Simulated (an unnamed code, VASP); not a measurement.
# SiC (Moissanite 3C): VASP beside the unnamed code

Wanted: the spread between two codes on one cell, functional and k mesh. The structure shown comes from an earlier run, which isn't shown and may have moved the atoms alone.

Program: the unnamed code. Level of theory: plane waves, with VASP 6.6.1 beside it; LDA. Results are calculated unless marked as measured.

## 1. The starting structure

It takes space group F-43m (No. 216, cubic). Conventional cell: a = 4.326 Å, b = 4.326 Å, c = 4.326 Å, α = 90.00°, β = 90.00°, γ = 90.00°. Nearest to Si lie 4 C at 1.87 Å. C has 4 Si at 1.87 Å nearest. Farther neighbours are not listed.

## 2. The unnamed code: elastic constants, LDA

Unnamed-code runs on norm-conserving files, of PseudoDojo where its log says so.

Elastic constants are differences of stresses under small strains, so they test the stress and the mesh.

File input.yaml:

```yaml
crystal:
  lattice:
    - [-2.1628607162, 0.0, 2.1628607162]
    - [0.0, 2.1628607162, 2.1628607162]
    - [-2.1628607162, 2.1628607162, 0.0]
  atoms:
    - { symbol: Si, position: [0.0, 0.0, 0.0] }
    - { symbol: C, position: [0.25, 0.25, 0.25] }
kpoints:
  mp_grid: { grid: [12, 12, 12] }
hamiltonian:
  xc: lda
  pseudopotentials: { kind: nc, accuracy: standard }
scf:
  occupations: { method: fixed }
output:
  forces: true
  stress: true
  eigenvalues: true
basis:
  ecutwfc: 1251.724
elastic:
  mode: relaxed_ion
```

On the command line:

```sh
$ dft run input.yaml --threads 4 --pin off --max-ram 8192MiB --backend cpu --events-out ev --progress --plain --runs-dir out
```

Output:

```text
Engine: dft, aarch64-unknown-linux-gnu
Pseudopotentials: kind: nc
Pseudopotential: Si, nc, valence charge 4, recommended cutoff 435.38218 eV (normal), Si.nc.paw (PseudoDojo's, or run here from an input of PseudoDojo's; its table is named by hamiltonian.pseudopotentials.accuracy)
Pseudopotential: C, nc, valence charge 4, recommended cutoff 1115.666836 eV (normal), C.nc.paw (PseudoDojo's, or run here from an input of PseudoDojo's; its table is named by hamiltonian.pseudopotentials.accuracy)
Functional definition: SPW92
  exchange = slater_x
  correlation = pw_c
Crystal: 2 atoms, lattice volume = 20.236 Å³
Basis set: ecut = 1251.724 eV, 2085 PW (Γ)
Bands: 8, of which v1, the nominal top of the filled ones, is band 4 counted from 1 (3 counted from 0)
Symmetry: 24 space group operations
Space group: F-43m (ITA 216), of the structure as read, at distance tolerance 2.7e-5 Å
k-points: 72 of 1728 (time reversal used)
Non-local potential: Si, projectors of the file, l = 0: 2, l = 1: 2, l = 2: 2
Non-local potential: C, projectors of the file, l = 0: 2, l = 1: 2
Initial density: superposition of atomic densities (chi_scale 0.1, normalization cell, long waves kept (reshape's long-wave potential 0.00 eV rms))
Initial wavefunctions: pseudopotential atomic-orbital guess
Functional: x = slater, c = lda
SCF iter   1: F=—  HF=-282.461217 eV  |F-HF|=—  |Δ(HF+E_count)|=         —  Δρ=1.48e-1  dr2=5.29e0  ethr=3.10e-3  ⟨swp⟩=4.6  Hψ=4119  notcnv=0  defer=129
preconditioner: auto → none  [insulator: Δε(μ)=3.441 eV  Ē_g=14.919 eV  n_scr=0 (ndim 8)  ℏωp=23.3 eV  f_vac=0.000  ε∞_Penn≈3.4]
SCF iter   2: F=—  HF=-280.838801 eV  |F-HF|=—  |Δ(HF+E_count)|=    1.62e0  Δρ=5.08e-2  dr2=3.34e-1  ethr=3.10e-3  ⟨swp⟩=3.1  Hψ=1899  notcnv=0  defer=129
SCF iter   3: F=—  HF=-280.744519 eV  |F-HF|=—  |Δ(HF+E_count)|=   9.43e-2  Δρ=1.93e-2  dr2=3.81e-2  ethr=3.10e-3  ⟨swp⟩=2.5  Hψ=1100  notcnv=0  defer=131
SCF iter   4: F=—  HF=-280.735503 eV  |F-HF|=—  |Δ(HF+E_count)|=   9.02e-3  Δρ=1.07e-3  dr2=1.11e-4  ethr=4.76e-4  ⟨swp⟩=2.0  Hψ=683  notcnv=0  defer=135
SCF iter   5: F=—  HF=-280.735547 eV  |F-HF|=—  |Δ(HF+E_count)|=   4.38e-5  Δρ=1.69e-4  dr2=2.26e-6  ethr=1.39e-6  ⟨swp⟩=2.0  Hψ=923  notcnv=0  defer=136
SCF iter   6: F=—  HF=-280.735547 eV  |F-HF|=—  |Δ(HF+E_count)|=   1.90e-7  Δρ=2.22e-5  dr2=5.10e-8  ethr=2.83e-8  ⟨swp⟩=2.0  Hψ=794  notcnv=0  defer=2
SCF iter   7: F=—  HF=-280.735547 eV  |F-HF|=—  |Δ(HF+E_count)|=   3.08e-7  Δρ=2.22e-6  dr2=3.62e-10  ethr=6.38e-10  ⟨swp⟩=1.9  Hψ=790  notcnv=0
SCF iter   8: F=—  HF=-280.735547 eV  |F-HF|=—  |Δ(HF+E_count)|=  1.02e-10  Δρ=1.51e-7  dr2=2.72e-12  ethr=4.52e-12  ⟨swp⟩=2.2  Hψ=861  notcnv=0
SCF iter   9: F=-280.735547 eV  HF=-280.735547 eV  |F-HF|=1.71e-13  |Δ(HF+E_count)|=  5.68e-13  Δρ=2.71e-8  dr2=5.30e-14  ethr=1.00e-12  ⟨swp⟩=6.3  Hψ=3234  notcnv=0
SCF 1 converged in 9 iterations: F = -280.735547 eV  dr2 = 5.30e-14
Crystal: 2 atoms, lattice volume = 20.155 Å³
Basis set: ecut = 1251.724 eV, 2069 PW (Γ)
Symmetry: 8 space group operations
k-points: 163 of 1728 (time reversal used)
Initial density: handed on by an earlier stage of this run
Initial wavefunctions: those handed on with the density
iter 1 solved again at ethr=3.71e-6 eV; its pass at ethr=3.10e-3 eV (dr2=2.97e-4 eV) is discarded
SCF iter   1: F=—  HF=-280.735239 eV  |F-HF|=—  |Δ(HF+E_count)|=         —  Δρ=1.15e-3  dr2=3.06e-4  ethr=3.71e-6  ⟨swp⟩=3.0  Hψ=9912  notcnv=0  defer=321
preconditioner: auto → none  [insulator: Δε(μ)=1.280 eV  Ē_g=14.177 eV  n_scr=0 (ndim 8)  ℏωp=23.4 eV  f_vac=0.000  ε∞_Penn≈3.7]
SCF iter   2: F=—  HF=-280.735145 eV  |F-HF|=—  |Δ(HF+E_count)|=   9.37e-5  Δρ=3.28e-4  dr2=1.74e-5  ethr=3.71e-6  ⟨swp⟩=2.3  Hψ=2087  notcnv=0  defer=285
SCF iter   3: F=—  HF=-280.735140 eV  |F-HF|=—  |Δ(HF+E_count)|=   4.60e-6  Δρ=1.18e-4  dr2=1.98e-6  ethr=2.17e-7  ⟨swp⟩=2.3  Hψ=1926  notcnv=0  defer=3
SCF iter   4: F=—  HF=-280.735140 eV  |F-HF|=—  |Δ(HF+E_count)|=   7.23e-7  Δρ=1.67e-5  dr2=2.71e-8  ethr=2.48e-8  ⟨swp⟩=1.9  Hψ=1744  notcnv=0  defer=1
SCF iter   5: F=—  HF=-280.735140 eV  |F-HF|=—  |Δ(HF+E_count)|=   9.48e-9  Δρ=1.22e-6  dr2=1.83e-10  ethr=3.39e-10  ⟨swp⟩=1.6  Hψ=1516  notcnv=0
SCF iter   6: F=—  HF=-280.735140 eV  |F-HF|=—  |Δ(HF+E_count)|=  1.60e-11  Δρ=1.76e-7  dr2=3.65e-12  ethr=2.28e-12  ⟨swp⟩=2.4  Hψ=1921  notcnv=0
SCF iter   7: F=-280.735140 eV  HF=-280.735140 eV  |F-HF|=1.71e-13  |Δ(HF+E_count)|=  5.12e-13  Δρ=1.15e-8  dr2=9.91e-15  ethr=1.00e-12  ⟨swp⟩=5.1  Hψ=4574  notcnv=0
SCF 2 converged in 7 iterations: F = -280.735140 eV  dr2 = 9.91e-15
Crystal: 2 atoms, lattice volume = 20.317 Å³
iter 1 solved again at ethr=1.53e-10 eV; its pass at ethr=3.10e-3 eV (dr2=1.23e-8 eV) is discarded
SCF iter   1: F=—  HF=-280.735139 eV  |F-HF|=—  |Δ(HF+E_count)|=         —  Δρ=8.55e-6  dr2=1.35e-8  ethr=1.53e-10  ⟨swp⟩=2.7  Hψ=9805  notcnv=0  defer=177
[...]
iter 1 solved again at ethr=3.18e-8 eV; its pass at ethr=3.10e-3 eV (dr2=2.54e-6 eV) is discarded
SCF iter   1: F=—  HF=-280.735484 eV  |F-HF|=—  |Δ(HF+E_count)|=         —  Δρ=1.21e-4  dr2=2.58e-6  ethr=3.18e-8  ⟨swp⟩=1.7  Hψ=16047  notcnv=0  defer=1
SCF iter   2: F=—  HF=-280.735483 eV  |F-HF|=—  |Δ(HF+E_count)|=   1.04e-6  Δρ=3.60e-5  dr2=1.60e-7  ethr=3.18e-8  ⟨swp⟩=2.1  Hψ=3144  notcnv=0
SCF iter   3: F=—  HF=-280.735483 eV  |F-HF|=—  |Δ(HF+E_count)|=   3.44e-8  Δρ=7.71e-6  dr2=4.12e-9  ethr=2.01e-9  ⟨swp⟩=2.2  Hψ=3187  notcnv=0
SCF iter   4: F=—  HF=-280.735483 eV  |F-HF|=—  |Δ(HF+E_count)|=  1.69e-10  Δρ=3.43e-7  dr2=9.48e-12  ethr=5.15e-11  ⟨swp⟩=1.0  Hψ=2241  notcnv=0
SCF iter   5: F=—  HF=-280.735483 eV  |F-HF|=—  |Δ(HF+E_count)|=  4.95e-12  Δρ=1.12e-7  dr2=1.78e-12  ethr=1.18e-13 (applied; sched 1.00e-12)  ⟨swp⟩=2.0  Hψ=3366  notcnv=0
SCF iter   6: F=-280.735483 eV  HF=-280.735483 eV  |F-HF|=0.00e0  |Δ(HF+E_count)|=  2.84e-13  Δρ=4.25e-8  dr2=8.97e-14  ethr=1.00e-12  ⟨swp⟩=3.3  Hψ=8974  notcnv=0
SCF 14 converged in 6 iterations: F = -280.735483 eV  dr2 = 8.97e-14
relax step   2: F+E_penalty+E_count = -280.73548271 eV  Δ(F+E_penalty+E_count) = -7.611e-6 eV  max|allowed force component| = 1.464e-10 eV/Å  Δτ_max = 0.0004 Å  (6 SCF iters, accepted)
[...]
relax step   1: F+E_penalty+E_count = -280.73525941 eV  Δ(F+E_penalty+E_count) = +0.000e0 eV  max|allowed force component| = 3.464e-2 eV/Å  Δτ_max = 0.0000 Å  (8 SCF iters, accepted)
[...]
relax step   2: F+E_penalty+E_count = -280.73528986 eV  Δ(F+E_penalty+E_count) = -3.045e-5 eV  max|allowed force component| = 1.116e-6 eV/Å  Δτ_max = 0.0009 Å  (7 SCF iters, accepted)
iter 1 solved again at ethr=1.00e-12 eV; its pass at ethr=3.10e-3 eV (dr2=7.91e-15 eV) is discarded
SCF iter   1: F=—  HF=-280.735290 eV  |F-HF|=—  |Δ(HF+E_count)|=         —  Δρ=7.25e-9  dr2=4.06e-15  ethr=1.00e-12  ⟨swp⟩=2.3  Hψ=16638  notcnv=0
SCF iter   2: F=-280.735290 eV  HF=-280.735290 eV  |F-HF|=5.68e-14  |Δ(HF+E_count)|=  5.68e-14  Δρ=3.44e-9  dr2=6.77e-16  ethr=1.00e-12  ⟨swp⟩=4.3  Hψ=6822  notcnv=0
SCF 18 converged in 2 iterations: F = -280.735290 eV  dr2 = 6.77e-16
SCF converged after 9 iterations
Free energy (F): -280.735547 eV
Harris-Foulkes:  -280.735547 eV  (|F-HF|=1.71e-13)
Internal energy: -280.735547 eV  (E = F + TS)
E sigma→0 (E₀):  -280.735547 eV
Fermi energy:    9.533608 eV
--- Per-component energies (eV) ---
  E_band       = 28.856601
  E_kinetic    = 162.526576
  E_local      = -92.290732  (includes V_loc(G=0)·N_el)
  E_nonlocal   = 7.989020
  E_hartree    = 31.222113
  E_xc         = -103.273685
  E_vxc        = -111.812488  (∫ρ·V_xc dr)
  E_ewald      = -286.908839
  E_smearing   = -0.000000  (= −TS)
  E_closure    = -0.000000  (closes the sum)
  Σ components = -280.735547   (vs F -280.735547, Δ=0.00e0)
--- Forces (eV/Å), atoms counted from 1 ---
  atom   1  Si    -0.00000000    -0.00000000     0.00000000
  atom   2  C      0.00000000     0.00000000    -0.00000000
  max |Σ_I F_I| component: 2.78e-17 eV/Å
--- Stress (GPa, compression-positive) ---
       -0.001483      -0.000000       0.000000
       -0.000000      -0.001483       0.000000
        0.000000       0.000000      -0.001483
  P = ⅓ Tr σ = -0.0015 GPa (-0.015 kbar)
--- Band table (eV; the first three rows and the last of 72) ---
  k-point 0: bands = ["-5.9663", "9.5336", "9.5336", "9.5336", "16.0848", "16.8911", "16.8911", "16.8911"]
  k-point 1: bands = ["-5.8277", "8.8125", "9.4374", "9.4374", "16.2625", "17.0684", "17.0684", "17.0843"]
  k-point 2: bands = ["-5.4157", "7.1635", "9.1996", "9.1996", "16.0424", "17.4108", "17.4108", "18.0256"]
  k-point 71: bands = ["-0.5038", "2.4586", "4.4108", "4.7347", "14.7181", "19.0908", "19.1122", "19.2794"]
--- Elastic constants: 2 strain directions × 4 members + reference (group order 24) ---
  dense FFT box of the reference and of every strained cell: 36×36×36
  strains applied: 11, 23; error gains: componentwise 1.00 (the most a stress slope's error grows in a printed constant), spectral 1.73 (1 for all six strains in a standard setting)
  C = ∂σ_k/∂η_j (tension-positive GPa; Voigt order 11 22 33 23 13 12):
       403.368    140.667    140.667      0.000      0.000      0.000
       140.667    403.368    140.667      0.000      0.000      0.000
       140.667    140.667    403.368      0.000      0.000      0.000
        -0.000      0.000      0.000    254.490     -0.000      0.000
         0.000      0.000      0.000      0.000    254.490      0.000
        -0.000      0.000     -0.000      0.000      0.000    254.490
  reference stress σ⁰ (GPa):      0.001      0.001      0.001     -0.000     -0.000      0.000
  C* (energy form; C + prestress term) asymmetry max|C*_kj − C*_jk| = 2.842e-14 GPa — a small one proves nothing (zero by symmetry where the batch's group is 432, −43m or m−3m); a large one is finite-difference/SCF noise where every solve meets its electron count
  moduli (Voigt/Reuss/Hill, GPa): K = 228.23/228.23/228.23   G = 205.23/185.08/195.16   E = 455.61   ν = 0.167
  mechanically stable: yes (min eigenvalue of sym C = 254.49 GPa)
  strain η (Voigt 11):  stress-route row diagonal C_11 = 403.37 GPa, energy-path curvature d²(F+E_count+ΔE)/dδ²/Ω₀ = 403.37 GPa
    cells at ±δ against ±2δ: C31 140.67 and 140.68 GPa, apart by 0.00 % of the column's largest entry
         δ    σ_11 (GPa)             F (eV)   n_scf  n_hpsi   n_pw
    -4.000e-3      -1.6154        -280.7351396       7   24988   2069   relax 0 steps, max|allowed force component| 4.35e-16 eV/Å
    -2.000e-3      -0.8061        -280.7354454       2   15717   2085   relax 0 steps, max|allowed force component| 7.63e-17 eV/Å
     2.000e-3       0.8073        -280.7354448       2   15426   2085   relax 0 steps, max|allowed force component| 4.37e-16 eV/Å
     4.000e-3       1.6114        -280.7351393       5   20824   2085   relax 0 steps, max|allowed force component| 1.04e-17 eV/Å
  strain η (Voigt 23):  stress-route row diagonal C_44 = 254.49 GPa, energy-path curvature d²(F+E_count+ΔE)/dδ²/Ω₀ = 254.49 GPa
    cells at ±δ against ±2δ: C44 254.49 and 254.49 GPa, apart by 0.00 % of the column's largest entry
         δ    σ_23 (GPa)             F (eV)   n_scf  n_hpsi   n_pw
    -4.000e-3      -1.0180        -280.7352899       2   25704   2085   relax 3 steps, max|allowed force component| 1.61e-7 eV/Å
    -2.000e-3      -0.5090        -280.7354827       2   25970   2085   relax 2 steps, max|allowed force component| 5.89e-7 eV/Å
     2.000e-3       0.5090        -280.7354827       2   25978   2085   relax 2 steps, max|allowed force component| 1.46e-10 eV/Å
     4.000e-3       1.0180        -280.7352899       2   25707   2085   relax 2 steps, max|allowed force component| 1.12e-6 eV/Å
```

It took 60 s on 4 threads of Arm Neoverse V1, shared host; peak memory 0.58 GiB.

Reading the cycles: dr2 is the Hartree energy of the density residual (eV), the measure of convergence; HF is the Harris–Foulkes estimate of the energy, which meets the free energy F at convergence.

[end of part 1 of 2]

[Lines on the potential files, build, host, timing and source positions are cut from VASP's logs without a mark.]

[Logs are printed without paths, hosts, clocks, repeated set-up lines and the standing remarks that a program may print on its own settings, such as how far it seeks lower states.]

[Hosts, paths, dates, database ids (printed as entryN), source tags and the programs' standing remarks are cut or masked in the printed files.]

[VASP runs that did not converge can be left out without a line of their own.]
